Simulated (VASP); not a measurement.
# NbW (P-6m2) in VASP: settings compared, part 2 of 2

VASP 6.6.1. Earlier steps stand in the parts before.

## (3) Single point, TB-mBJ

Input file NbW.cif:

```cif
data_NbW
_cell_length_a 2.80065031
_cell_length_b 2.80065031
_cell_length_c 3.99328080
_cell_angle_alpha 90.00000000
_cell_angle_beta 90.00000000
_cell_angle_gamma 120.00000000
_space_group_name_H-M_alt 'P-6m2'
_space_group_name_Hall 'P -6 2'
_space_group_IT_number 187
loop_
_space_group_symop_operation_xyz
'x,y,z'
'-x+y,-x,-z'
'-y,x-y,z'
'x,y,-z'
'-x+y,-x,z'
'-y,x-y,-z'
'-y,-x,-z'
'x,x-y,z'
'-x+y,y,-z'
'-y,-x,z'
'x,x-y,-z'
'-x+y,y,z'
loop_
_atom_site_label
_atom_site_type_symbol
_atom_site_symmetry_multiplicity
_atom_site_Wyckoff_symbol
_atom_site_fract_x
_atom_site_fract_y
_atom_site_fract_z
_atom_site_occupancy
Nb1 Nb 1 a 0.0000000000 0.0000000000 0.0000000000 1
W1 W 1 d 0.3333333333 0.6666666667 0.5000000000 1
```

Input file POSCAR:

```
Nb W 
 1.0000000000000000
     2.8006503100000000    0.0000000000000000    0.0000000000000000
    -1.4003251549999993    2.4254343155767635    0.0000000000000000
     0.0000000000000000    0.0000000000000000    3.9932808000000000
 Nb  W  
   1   1
Cartesian
  0.0000000000000000  0.0000000000000000  0.0000000000000000
 -0.0000000001400320  1.6169562104653570  1.9966404000000000
```

Input file INCAR.step1:

```
ALGO     = Normal         # electronic algorithm
EDIFF    = 1E-5           # SCF threshold, eV
ENCUT    = 520            # plane-wave cutoff, eV
GGA      = PE             # functional
ISIF     = 2              # what is computed and relaxed
ISMEAR   = -1             # smearing method
LASPH    = F              # aspherical terms in the spheres
LCHARG   = F              # write CHGCAR
LREAL    = F              # projectors in reciprocal space
LWAVE    = T              # write WAVECAR
NBANDS   = 20             # bands
NELM     = 60             # most SCF steps
PREC     = Accurate       # precision mode
SIGMA    = 0.1            # smearing width, eV
```

Input file INCAR.step2:

```
ALGO     = Normal         # electronic algorithm
EDIFF    = 1E-7           # SCF threshold, eV
ENCUT    = 520            # plane-wave cutoff, eV
ISIF     = 2              # what is computed and relaxed
ISMEAR   = -1             # smearing method
ISTART   = 1            
LASPH    = F              # aspherical terms in the spheres
LCHARG   = F              # write CHGCAR
LREAL    = F              # projectors in reciprocal space
LWAVE    = F              # write WAVECAR
METAGGA  = MBJ            # meta-GGA
NBANDS   = 20             # bands
NELM     = 60             # most SCF steps
PREC     = Accurate       # precision mode
SIGMA    = 0.1            # smearing width, eV
```

Input file KPOINTS:

```
k-points
0
Gamma
  11 11 7
```

Potentials or basis: VASP PAW PBE potentials, release 64 (Nb_pv, W_sv).

The run is started by

```sh
$ ase convert -i cif -o vasp NbW.cif POSCAR
$ cat potpaw_PBE.64/Nb_pv/POTCAR potpaw_PBE.64/W_sv/POTCAR > POTCAR
$ cp INCAR.step1 INCAR
$ mpirun -np 1 vasp_std > vasp.out
$ cp INCAR.step2 INCAR
$ mpirun -np 1 vasp_std > vasp.out
```

OUTCAR:

```text
EDIFF = 1E-7
   ENCUT = 520
   ISIF = 2
   ISMEAR = -1
   ISTART = 1
   LASPH = F
   LREAL = F
   METAGGA = MBJ
   NELM = 60
   PREC = Accurate
     LASPH = .TRUE.)

 ion  position               nearest neighbor table
   1  0.000  0.000  0.000-   2 2.57   2 2.57   2 2.57   2 2.57   2 2.57   2 2.57
   2  0.333  0.667  0.500-   1 2.57   1 2.57   1 2.57   1 2.57   1 2.57   1 2.57

  LATTYP: Found a hexagonal cell.
 ALAT       =     2.8006503100
[... 741 lines left out ...]

 [... further k-points ...]

------------------------ aborting loop because EDIFF is reached ----------------------------------------

  FORCE on cell =-STRESS in cart. coord.  units (eV):
  Direction    XX          YY          ZZ          XY          YZ          ZX
  --------------------------------------------------------------------------------------
  -------------------------------------------------------------------------------------
  Total      -54.9977987    -54.9977987    -50.8899744     -0.0000000     -0.0000000     -0.0000000
  in kB    -3248.4608414  -3248.4608414  -3005.8310141     -0.0000000     -0.0000000     -0.0000000
  external PRESSURE =   -3167.5842323 kB  Pullay stress =       0.0000000 kB

 VOLUME and BASIS-vectors are now :
 -----------------------------------------------------------------------------
  energy-cutoff  :      520.00
  volume of cell :       27.13
      direct lattice vectors                 reciprocal lattice vectors
     2.800650310  0.000000000  0.000000000     0.357059929  0.206148646  0.000000000
    -1.400325155  2.425434316  0.000000000     0.000000000  0.412297292  0.000000000
     0.000000000  0.000000000  3.993280800     0.000000000  0.000000000  0.250420657

 POSITION                                       TOTAL-FORCE (eV/Angst)
 -----------------------------------------------------------------------------------
      0.00000      0.00000      0.00000        -0.000000      0.000000      0.000000
     -0.00000      1.61696      1.99664         0.000000     -0.000000      0.000000
 -----------------------------------------------------------------------------------
    total drift:                                0.000002     -0.000001     -0.000000

  FREE ENERGIE OF THE ION-ELECTRON SYSTEM (eV)
  ---------------------------------------------------
  free  energy   TOTEN  =      1008.6538469402 eV

  energy  without entropy=     1008.7036359141  energy(sigma->0) =     1008.67874143
```

OUTCAR.step1:

```text
EDIFF = 1E-5
   ENCUT = 520
   GGA = PE
   ISIF = 2
   ISMEAR = -1
[... 775 lines left out ...]
 -----------------------------------------------------------------------------------
      0.00000      0.00000      0.00000         0.000000      0.000000      0.000000
     -0.00000      1.61696      1.99664        -0.000000     -0.000000      0.000000
 -----------------------------------------------------------------------------------
    total drift:                                0.000000     -0.000000     -0.000000

  FREE ENERGIE OF THE ION-ELECTRON SYSTEM (eV)
  ---------------------------------------------------
  free  energy   TOTEN  =       -20.0206150824 eV

  energy  without entropy=      -19.9701432577  energy(sigma->0) =      -19.99537917
```

OSZICAR.step1:

```text
N       E                     dE             d eps       ncg     rms          rms(c)
DAV:   1     0.244979212495E+03    0.24498E+03   -0.13886E+04  2808   0.144E+03
DAV:   2    -0.114532179542E+02   -0.25643E+03   -0.24970E+03  2612   0.493E+02
DAV:   3    -0.205673308715E+02   -0.91141E+01   -0.85927E+01  3392   0.949E+01
DAV:   4    -0.207796766536E+02   -0.21235E+00   -0.21183E+00  3248   0.133E+01
DAV:   5    -0.207834272262E+02   -0.37506E-02   -0.37504E-02  3440   0.194E+00    0.399E+01
DAV:   6    -0.202366479988E+02    0.54678E+00   -0.73501E-01  3220   0.739E+00    0.204E+01
DAV:   7    -0.201273376278E+02    0.10931E+00   -0.14054E+00  3876   0.102E+01    0.235E+00
DAV:   8    -0.200233373101E+02    0.10400E+00   -0.70955E-01  3932   0.561E+00    0.939E-01
DAV:   9    -0.200205928757E+02    0.27444E-02   -0.14775E-02  2968   0.983E-01    0.243E-01
DAV:  10    -0.200206347854E+02   -0.41910E-04   -0.36442E-04  3468   0.203E-01    0.851E-02
DAV:  11    -0.200206174918E+02    0.17294E-04   -0.61174E-05  2764   0.659E-02    0.516E-02
DAV:  12    -0.200206150824E+02    0.24094E-05   -0.24308E-06  1564   0.185E-02
   1 F= -.20020615E+02 E0= -.19995379E+02  d E =-.504718E-01
```

Wall time 1.8 min (1 thread of AMD EPYC 9R14 (Zen 4), shared host); peak memory 0.15 GiB.

What came out:

| Property | Result |
| --- | --- |
| Band gap on the k mesh | none (metal or under the smearing width) |

The run has no spin-orbit coupling, so splittings on W are missing.
